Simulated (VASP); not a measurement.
# NbZn3 in VASP: a series of runs, part 2 of 2

VASP 6.6.1. The steps go on from the part before.

## (4) Electric field gradients, PBEsol (15.07 Å³/atom)

This run uses another cell than the first one, of 15.07 Å³/atom.

INCAR reads:

```
SYSTEM = NbZn3
ALGO = Normal ; EDIFF = 1E-8
ENCUT = 520 ; GGA = PS
ISIF = 2 ; ISMEAR = -1
LASPH = .True. ; LCHARG = .False.
LEFG = .True. ; LREAL = .False.
LWAVE = .False. ; NBANDS = 32
NELM = 80 ; PREC = Accurate
SIGMA = 0.05
```

KPOINTS reads:

```
k-points
0
Gamma
  10 10 10
  0 0 0
```

POSCAR reads:

```
NbZn3
1.0
    3.9208427111      0.0000000000      0.0000000000
    0.0000000000      3.9208427111      0.0000000000
    0.0000000000      0.0000000000      3.9208427111
Nb Zn
1 3
Direct
    0.0000000000      0.0000000000      0.0000000000
    0.0000000000      0.5000000000      0.5000000000
    0.5000000000      0.0000000000      0.5000000000
    0.5000000000      0.5000000000      0.0000000000
```

Potentials or basis: VASP PAW PBE potentials, release 64 (Nb_sv, Zn).

Started as:

```console
> cat potpaw_PBE.64/Nb_sv/POTCAR potpaw_PBE.64/Zn/POTCAR > POTCAR
> mpirun -np 1 vasp_std > vasp.out
```

OUTCAR:

```text
SYSTEM = NbZn3
   EDIFF = 1E-8
   ENCUT = 520
   GGA = PS
   ISIF = 2
   ISMEAR = -1
   LASPH = .True.
   LREAL = .False.
   NELM = 80
   PREC = Accurate

 ion  position               nearest neighbor table
   1  0.000  0.000  0.000-   2 2.77   3 2.77   4 2.77   2 2.77   3 2.77   2 2.77   4 2.77   2 2.77
                             3 2.77   4 2.77   3 2.77   4 2.77
   2  0.000  0.500  0.500-   1 2.77   3 2.77   4 2.77   1 2.77   4 2.77   1 2.77   3 2.77   1 2.77
                             3 2.77   4 2.77   4 2.77   3 2.77
   3  0.500  0.000  0.500-   1 2.77   2 2.77   4 2.77   1 2.77   4 2.77   2 2.77   4 2.77   4 2.77
                             1 2.77   2 2.77   1 2.77   2 2.77
   4  0.500  0.500  0.000-   1 2.77   2 2.77   3 2.77   2 2.77   3 2.77   1 2.77   3 2.77   3 2.77
                             1 2.77   2 2.77   2 2.77   1 2.77

  LATTYP: Found a simple cubic cell.
 ALAT       =     3.9208427111

  Lattice vectors:

 A1 = (   3.9208427111,   0.0000000000,   0.0000000000)
 A2 = (   0.0000000000,   3.9208427111,   0.0000000000)
 A3 = (   0.0000000000,   0.0000000000,   3.9208427111)

Analysis of symmetry for initial positions (statically):
=====================================================================
 Subroutine PRICEL returns:
 Original cell was already a primitive cell.

 Routine SETGRP: Setting up the symmetry group for a
 simple cubic supercell.

 Subroutine GETGRP returns: Found 48 space group operations
 (whereof 48 operations were pure point group operations)
 out of a pool of 48 trial point group operations.

The static configuration has the point symmetry O_h .

Analysis of symmetry for dynamics (positions and initial velocities):
[... 1014 lines left out ...]
  FORCE on cell =-STRESS in cart. coord.  units (eV):
  Direction    XX          YY          ZZ          XY          YZ          ZX
  --------------------------------------------------------------------------------------
  -------------------------------------------------------------------------------------
  Total       -1.4920129     -1.4920129     -1.4920129      0.0000000      0.0000000     -0.0000000
  in kB      -39.6592861    -39.6592861    -39.6592861      0.0000000      0.0000000     -0.0000000
  external PRESSURE =     -39.6592861 kB  Pullay stress =       0.0000000 kB

 VOLUME and BASIS-vectors are now :
 -----------------------------------------------------------------------------
  energy-cutoff  :      520.00
  volume of cell :       60.28
      direct lattice vectors                 reciprocal lattice vectors
     3.920842711  0.000000000  0.000000000     0.255047211  0.000000000  0.000000000
     0.000000000  3.920842711  0.000000000     0.000000000  0.255047211  0.000000000
     0.000000000  0.000000000  3.920842711     0.000000000  0.000000000  0.255047211

 POSITION                                       TOTAL-FORCE (eV/Angst)
 -----------------------------------------------------------------------------------
      0.00000      0.00000      0.00000         0.000000      0.000000      0.000000
      0.00000      1.96042      1.96042         0.000000      0.000000      0.000000
      1.96042      0.00000      1.96042         0.000000      0.000000      0.000000
      1.96042      1.96042      0.00000         0.000000      0.000000      0.000000
 -----------------------------------------------------------------------------------
    total drift:                                0.000000      0.000000     -0.000000

  FREE ENERGIE OF THE ION-ELECTRON SYSTEM (eV)
  ---------------------------------------------------
  free  energy   TOTEN  =       -16.3904819611 eV

  energy  without entropy=      -16.3814925152  energy(sigma->0) =      -16.38598724

 Electric field gradients (V/A^2)
---------------------------------------------------------------------
 ion       V_xx      V_yy      V_zz      V_xy      V_xz      V_yz
---------------------------------------------------------------------
   1      -0.000    -0.000    -0.000     0.000     0.000    -0.000
   2      62.272   -31.136   -31.136     0.000     0.000     0.000
   3     -31.136    62.272   -31.136     0.000    -0.000    -0.000
   4     -31.136   -31.136    62.272    -0.000     0.000    -0.000
---------------------------------------------------------------------

 Electric field gradients after diagonalization (V/A^2)
 (convention: |V_zz| > |V_xx| > |V_yy|)
----------------------------------------------------------------------
 ion       V_xx      V_yy      V_zz     asymmetry (V_yy - V_xx)/ V_zz
----------------------------------------------------------------------
   1      -0.000    -0.000    -0.000      -0.056
   2     -31.136   -31.136    62.272       0.000
   3     -31.136   -31.136    62.272       0.000
   4     -31.136   -31.136    62.272       0.000
----------------------------------------------------------------------

           NMR quadrupolar parameters

 Cq : quadrupolar parameter    Cq=e*Q*V_zz/h
 eta: asymmetry parameters     (V_yy - V_xx)/ V_zz
 Q  : nuclear electric quadrupole moment in mb (millibarn)
----------------------------------------------------------------------
 ion       Cq(MHz)       eta       Q (mb)
----------------------------------------------------------------------
   1      -0.000      -0.056       1.000
   2       0.151       0.000       1.000
   3       0.151       0.000       1.000
   4       0.151       0.000       1.000
----------------------------------------------------------------------
```

Run time: 1.7 min. Hardware: 1 thread of Intel Xeon Platinum 8375C at 2.90GHz (Ice Lake), shared host; peak memory 0.23 GiB.

What came out:

- Free energy: -16.3905 eV
- Pressure: -4.0 GPa
- Band gap on the k mesh: zero (an odd number of electrons rules out a gap without spin polarisation)
- Largest electric field gradient by atom: Nb -0.0; Zn +62.3 V/Å²

Electric field gradients, principal values (V/Å²):
```tsv
atom	least	middle	greatest (by size)
1 Nb	0.000	0.000	0.000
2 Zn	-31.136	-31.136	62.272
3 Zn	-31.136	-31.136	62.272
4 Zn	-31.136	-31.136	62.272
```

Caveat: the cell stands under tension; without QUAD_EFG the Cq values of the log hold for a quadrupole moment of 1 mb, not for the nuclei; the PAW data sets were made with another functional, which shifts forces and pressure a little.

## (5) Electric field gradients, PBEsol (15.53 Å³/atom)

This run uses another cell than the first one, of 15.53 Å³/atom.

INCAR is that of step 4.

KPOINTS is that of step 4.

POSCAR reads:

```
NbZn3
1.0
    3.9600537394      0.0000000000      0.0000000000
    0.0000000000      3.9600537394      0.0000000000
    0.0000000000      0.0000000000      3.9600537394
Nb Zn
1 3
Direct
    0.0000000000      0.0000000000      0.0000000000
    0.0000000000      0.5000000000      0.5000000000
    0.5000000000      0.0000000000      0.5000000000
    0.5000000000      0.5000000000      0.0000000000
```

Potentials or basis: VASP PAW PBE potentials, release 64 (Nb_sv, Zn).

Started as:

```console
> cat potpaw_PBE.64/Nb_sv/POTCAR potpaw_PBE.64/Zn/POTCAR > POTCAR
> mpirun -np 1 vasp_std > vasp.out
```

OUTCAR:

```text
SYSTEM = NbZn3
   EDIFF = 1E-8
   ENCUT = 520
   GGA = PS
   ISIF = 2
   ISMEAR = -1
   LASPH = .True.
   LREAL = .False.
   NELM = 80
   PREC = Accurate

 ion  position               nearest neighbor table
   1  0.000  0.000  0.000-   2 2.80   3 2.80   4 2.80   2 2.80   3 2.80   2 2.80   4 2.80   2 2.80
                             3 2.80   4 2.80   3 2.80   4 2.80
   2  0.000  0.500  0.500-   1 2.80   3 2.80   4 2.80   1 2.80   4 2.80   1 2.80   3 2.80   1 2.80
                             3 2.80   4 2.80   4 2.80   3 2.80
   3  0.500  0.000  0.500-   1 2.80   2 2.80   4 2.80   1 2.80   4 2.80   2 2.80   4 2.80   4 2.80
                             1 2.80   2 2.80   1 2.80   2 2.80
   4  0.500  0.500  0.000-   1 2.80   2 2.80   3 2.80   2 2.80   3 2.80   1 2.80   3 2.80   3 2.80
                             1 2.80   2 2.80   2 2.80   1 2.80
[... 1075 lines left out ...]
   1      -0.000    -0.000     0.000    -0.000     0.000     0.000
   2      60.312   -30.156   -30.156    -0.000     0.000     0.000
   3     -30.156    60.312   -30.156     0.000     0.000    -0.000
   4     -30.156   -30.156    60.312     0.000     0.000    -0.000
---------------------------------------------------------------------

 Electric field gradients after diagonalization (V/A^2)
 (convention: |V_zz| > |V_xx| > |V_yy|)
----------------------------------------------------------------------
 ion       V_xx      V_yy      V_zz     asymmetry (V_yy - V_xx)/ V_zz
----------------------------------------------------------------------
   1      -0.000     0.000    -0.000      -0.663
   2     -30.156   -30.156    60.312       0.000
   3     -30.156   -30.156    60.312       0.000
   4     -30.156   -30.156    60.312       0.000
----------------------------------------------------------------------

           NMR quadrupolar parameters

 Cq : quadrupolar parameter    Cq=e*Q*V_zz/h
 eta: asymmetry parameters     (V_yy - V_xx)/ V_zz
 Q  : nuclear electric quadrupole moment in mb (millibarn)
----------------------------------------------------------------------
 ion       Cq(MHz)       eta       Q (mb)
----------------------------------------------------------------------
   1      -0.000      -0.663       1.000
   2       0.146       0.000       1.000
   3       0.146       0.000       1.000
   4       0.146       0.000       1.000
----------------------------------------------------------------------
```

Run time: 97 s. Hardware: 1 thread of Intel Xeon Platinum 8375C at 2.90GHz (Ice Lake), shared host; peak memory 0.23 GiB.

What came out:

```yaml
Free_energy: -16.3260 eV
Pressure: -7.3 GPa
Band_gap_on_the_k_mesh: zero (an odd number of electrons rules out a gap without spin polarisation)
Largest_electric_field_gradient_by_atom: Nb -0.0; Zn +60.3 V/Å²
```

Electric field gradients, principal values (V/Å²):
| atom | least | middle | greatest (by size) |
| --- | --- | --- | --- |
| 1 Nb | 0.000 | 0.000 | 0.000 |
| 2 Zn | -30.156 | -30.156 | 60.312 |
| 3 Zn | -30.156 | -30.156 | 60.312 |
| 4 Zn | -30.156 | -30.156 | 60.312 |

Caveat: the cell stands under tension; without QUAD_EFG the Cq values of the log hold for a quadrupole moment of 1 mb, not for the nuclei; the PAW data sets were made with another functional, which shifts forces and pressure a little.

## (6) Electric field gradients, PBEsol (16.13 Å³/atom)

This run uses another cell than the first one, of 16.13 Å³/atom.

INCAR is that of step 5.

KPOINTS is that of step 5.

POSCAR reads:

```
NbZn3
1.0
    4.0111568434      0.0000000000      0.0000000000
    0.0000000000      4.0111568434      0.0000000000
    0.0000000000      0.0000000000      4.0111568434
Nb Zn
1 3
Direct
    0.0000000000      0.0000000000      0.0000000000
    0.0000000000      0.5000000000      0.5000000000
    0.5000000000      0.0000000000      0.5000000000
    0.5000000000      0.5000000000      0.0000000000
```

Potentials or basis: VASP PAW PBE potentials, release 64 (Nb_sv, Zn).

Started as:

```console
> cat potpaw_PBE.64/Nb_sv/POTCAR potpaw_PBE.64/Zn/POTCAR > POTCAR
> mpirun -np 1 vasp_std > vasp.out
```

OUTCAR:

```text
SYSTEM = NbZn3
   EDIFF = 1E-8
   ENCUT = 520
   GGA = PS
   ISIF = 2
   ISMEAR = -1
   LASPH = .True.
   LREAL = .False.
   NELM = 80
   PREC = Accurate

 ion  position               nearest neighbor table
   1  0.000  0.000  0.000-   2 2.84   3 2.84   4 2.84   2 2.84   3 2.84   2 2.84   4 2.84   2 2.84
                             3 2.84   4 2.84   3 2.84   4 2.84
   2  0.000  0.500  0.500-   1 2.84   3 2.84   4 2.84   1 2.84   4 2.84   1 2.84   3 2.84   1 2.84
                             3 2.84   4 2.84   4 2.84   3 2.84
   3  0.500  0.000  0.500-   1 2.84   2 2.84   4 2.84   1 2.84   4 2.84   2 2.84   4 2.84   4 2.84
                             1 2.84   2 2.84   1 2.84   2 2.84
   4  0.500  0.500  0.000-   1 2.84   2 2.84   3 2.84   2 2.84   3 2.84   1 2.84   3 2.84   3 2.84
                             1 2.84   2 2.84   2 2.84   1 2.84

  LATTYP: Found a simple cubic cell.
 ALAT       =     4.0111568434

  Lattice vectors:

 A1 = (   4.0111568434,   0.0000000000,   0.0000000000)
 A2 = (   0.0000000000,   4.0111568434,   0.0000000000)
 A3 = (   0.0000000000,   0.0000000000,   4.0111568434)

Analysis of symmetry for initial positions (statically):
=====================================================================
 Subroutine PRICEL returns:
 Original cell was already a primitive cell.

 Routine SETGRP: Setting up the symmetry group for a
 simple cubic supercell.

 Subroutine GETGRP returns: Found 48 space group operations
 (whereof 48 operations were pure point group operations)
 out of a pool of 48 trial point group operations.

The static configuration has the point symmetry O_h .

Analysis of symmetry for dynamics (positions and initial velocities):
[... 1014 lines left out ...]
  FORCE on cell =-STRESS in cart. coord.  units (eV):
  Direction    XX          YY          ZZ          XY          YZ          ZX
  --------------------------------------------------------------------------------------
  -------------------------------------------------------------------------------------
  Total       -4.4122956     -4.4122956     -4.4122956     -0.0000000     -0.0000000      0.0000000
  in kB     -109.5383632   -109.5383632   -109.5383632     -0.0000000     -0.0000000      0.0000000
  external PRESSURE =    -109.5383632 kB  Pullay stress =       0.0000000 kB

 VOLUME and BASIS-vectors are now :
 -----------------------------------------------------------------------------
  energy-cutoff  :      520.00
  volume of cell :       64.54
      direct lattice vectors                 reciprocal lattice vectors
     4.011156843  0.000000000  0.000000000     0.249304637  0.000000000  0.000000000
     0.000000000  4.011156843  0.000000000     0.000000000  0.249304637  0.000000000
     0.000000000  0.000000000  4.011156843     0.000000000  0.000000000  0.249304637

 POSITION                                       TOTAL-FORCE (eV/Angst)
 -----------------------------------------------------------------------------------
      0.00000      0.00000      0.00000         0.000000      0.000000      0.000000
      0.00000      2.00558      2.00558         0.000000      0.000000      0.000000
      2.00558      0.00000      2.00558         0.000000      0.000000      0.000000
      2.00558      2.00558      0.00000         0.000000      0.000000      0.000000
 -----------------------------------------------------------------------------------
    total drift:                                0.000000      0.000000     -0.000000

  FREE ENERGIE OF THE ION-ELECTRON SYSTEM (eV)
  ---------------------------------------------------
  free  energy   TOTEN  =       -16.1865070307 eV

  energy  without entropy=      -16.1768897378  energy(sigma->0) =      -16.18169838

 Electric field gradients (V/A^2)
---------------------------------------------------------------------
 ion       V_xx      V_yy      V_zz      V_xy      V_xz      V_yz
---------------------------------------------------------------------
   1       0.000    -0.000    -0.000     0.000     0.000     0.000
   2      57.904   -28.952   -28.952     0.000     0.000     0.000
   3     -28.952    57.904   -28.952     0.000     0.000    -0.000
   4     -28.952   -28.952    57.904     0.000    -0.000    -0.000
---------------------------------------------------------------------

 Electric field gradients after diagonalization (V/A^2)
 (convention: |V_zz| > |V_xx| > |V_yy|)
----------------------------------------------------------------------
 ion       V_xx      V_yy      V_zz     asymmetry (V_yy - V_xx)/ V_zz
----------------------------------------------------------------------
   1       0.000    -0.000    -0.000       0.399
   2     -28.952   -28.952    57.904       0.000
   3     -28.952   -28.952    57.904       0.000
   4     -28.952   -28.952    57.904       0.000
----------------------------------------------------------------------

           NMR quadrupolar parameters

 Cq : quadrupolar parameter    Cq=e*Q*V_zz/h
 eta: asymmetry parameters     (V_yy - V_xx)/ V_zz
 Q  : nuclear electric quadrupole moment in mb (millibarn)
----------------------------------------------------------------------
 ion       Cq(MHz)       eta       Q (mb)
----------------------------------------------------------------------
   1      -0.000       0.399       1.000
   2       0.140       0.000       1.000
   3       0.140       0.000       1.000
   4       0.140       0.000       1.000
----------------------------------------------------------------------
```

Wall time 1.7 min (1 thread of Intel Xeon Platinum 8375C at 2.90GHz (Ice Lake), shared host); peak memory 0.23 GiB.

What came out:

| Property | Result |
| --- | --- |
| Free energy | -16.1865 eV |
| Pressure | -11.0 GPa |
| Band gap on the k mesh | zero (an odd number of electrons rules out a gap without spin polarisation) |
| Largest electric field gradient by atom | Nb +0.0; Zn +57.9 V/Å² |

Levels at points of the mesh, in eV from the Fermi level:
| k point | band 21 | band 22 | band 23 | band 24 | band 25 | band 26 | band 27 | band 28 |
| --- | --- | --- | --- | --- | --- | --- | --- | --- |
| (0.00, 0.00, 0.00) | -1.36 | -1.36 | 0.46 | 0.46 | 0.46 | 1.37 | 1.37 | 1.37 |
| (0.50, 0.00, 0.00) | -5.88 | -1.01 | -0.95 | -0.95 | 1.36 | 1.53 | 2.91 | 4.24 |
| (0.50, 0.50, 0.00) | -3.33 | -3.33 | -3.21 | -0.31 | -0.31 | 1.60 | 2.24 | 2.52 |
| (0.50, 0.50, 0.50) | -2.86 | -2.86 | -2.23 | -0.96 | -0.96 | -0.96 | 1.91 | 1.91 |

Electric field gradients, principal values (V/Å²):
| atom | least | middle | greatest (by size) |
| --- | --- | --- | --- |
| 1 Nb | 0.000 | 0.000 | 0.000 |
| 2 Zn | -28.952 | -28.952 | 57.904 |
| 3 Zn | -28.952 | -28.952 | 57.904 |
| 4 Zn | -28.952 | -28.952 | 57.904 |

Caveat: the cell stands under tension; without QUAD_EFG the Cq values of the log hold for a quadrupole moment of 1 mb, not for the nuclei; the PAW data sets were made with another functional, which shifts forces and pressure a little.

## (7) Summary

```tsv
cell	gap on the mesh (eV)	pressure (GPa)
a = 3.934, b = 3.934, c = 3.973 Å, 4 atoms	none	-6.3
a = 3.921 Å, 4 atoms	none	-4.0
a = 3.960 Å, 4 atoms	none	-7.3
a = 4.011 Å, 4 atoms	none	-11.0
```

Alike in all rows: task electric field gradients; level PBEsol; potentials or basis VASP PAW PBE potentials, release 64 (Nb_sv, Zn); no spin polarisation; k mesh 10 × 10 × 10; cutoff (eV) 520; smearing fermi-dirac 0.05 eV.

Caveats: the cell stands under tension; the PAW data sets were made with another functional, which shifts forces and pressure a little.

Total energies depend on the potentials used, so only differences within one code and one set of settings carry meaning.
